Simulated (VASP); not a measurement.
# BaMn2Bi2: electronic free energy of the static lattice less the lowest against volume, fitted and tested on a withheld row

System: BaMn2Bi2, 1 Ba, 2 Mn and 2 Bi in the cell, space group I4/mmm. From the study “BaMn2Bi2 with PBEsol: from relaxation to properties”.

Method: PBEsol, spin-polarised from an antiferromagnetic start; plane waves and PAW (Ba_sv, Mn_pv, Bi_d) (VASP 6.6.1). Settings shared by all rows: PAW datasets (Ba_sv, Mn_pv, Bi_d), PAW release PBE 64, 5×5×5 k-mesh, ENCUT 400 eV, ISMEAR 1, SIGMA 0.2 eV, starting moments 0 3.692 -3.692 0 0 μB. Of 5 collinear starts at PBEsol, the lowest ends antiferromagnetic; experiment finds antiferromagnetic order below 387.2 K (arxiv:1310.7317), whose pattern may be longer, canted or incommensurate, which these cells can't show. Band structure (PBEsol): Bands touch the Fermi level on this path without crossing it. Spin-orbit coupling is left out, and with elements this heavy it would split and shift bands near the edges, and it can change the kind of a small gap. Only a few collinear orders were tried, on the cell as listed.

Each row is one run; the cell is scaled evenly and the fractional positions agree within 0.0002.

The table, with one value held back:

| volume (Å³/atom) | electronic free energy of the static lattice less the lowest (meV/atom) |
| --- | --- |
| 25.602 | 19.27 |
| 26.147 | 9.14 |
| 26.692 | 2.84 |
| 27.237 | 0.00 |
| 27.781 | ? |
| 28.326 | 3.36 |
| 28.871 | 9.00 |

Choose a law, fit it, and give the withheld electronic free energy of the static lattice less the lowest (volume = 27.781 Å³/atom).

**Law.** Energy against volume follows the Birch–Murnaghan form, which is a polynomial in the Eulerian strain: third order, a cubic in t = (V/27.237)^(−2/3) − 1. In symbols, E = c0 + c1 t + c2 t² + c3 t³, with electronic free energy of the static lattice less the lowest in meV/atom.

**Fit.** Least squares on 6 rows gives c0 = -0.002226, c1 = 92.2318, c2 = 8643.9 and c3 = 541.056.

| volume (Å³/atom) | t | computed | fit | computed − fit |
| --- | --- | --- | --- | --- |
| 25.602 | 0.042134 | 19.27 | 19.270 | 0.000 |
| 26.147 | 0.027602 | 9.14 | 9.140 | 0.000 |
| 26.692 | 0.013566 | 2.84 | 2.841 | -0.001 |
| 27.237 | 0 | 0.00 | -0.002 | 0.002 |
| 28.326 | -0.025797 | 3.36 | 3.362 | -0.002 |
| 28.871 | -0.038096 | 9.00 | 8.999 | 0.001 |

The slope vanishes at t = -0.005338, so the minimum lies at V = 27.237 × (1 + t)^(−3/2) = 27.46 Å³/atom. There B = V d²E/dV² = (4/9)(1 + t)² (d²E/dt²) / V = 44.3 GPa.

Shape and fractional positions are held, so this modulus can lie above that of a cell free to relax.

**Prediction.** At volume = 27.781 Å³/atom, t = -0.013097, so the law predicts 0.271 meV/atom. The computed value is 0.31 meV/atom, 0.039 above the prediction. The row lies between fitted rows, so this is an interpolation. The miss is 30 times the rms residual of the fit, 0.001.

Measured cost of this study's runs, whether or not they are used above (VASP, SCF, PBEsol, spin-polarised, BaMn2Bi2, 5 atoms, k-mesh 5×5×5, cutoff 400 eV): 7 runs, 19 to 32 s each, on 8 MPI ranks of Intel Xeon 6975P-C (Granite Rapids), shared host.

[Hosts, paths, dates, database ids (printed as entryN), source tags and the programs' standing remarks are cut or masked in the printed files.]

[A measured line is paired with the nearest computed mode of its activity, which favours agreement.]

[In band tables of VASP the shares of atoms and orbitals are scaled to a sum of 1 inside the atoms' spheres.]
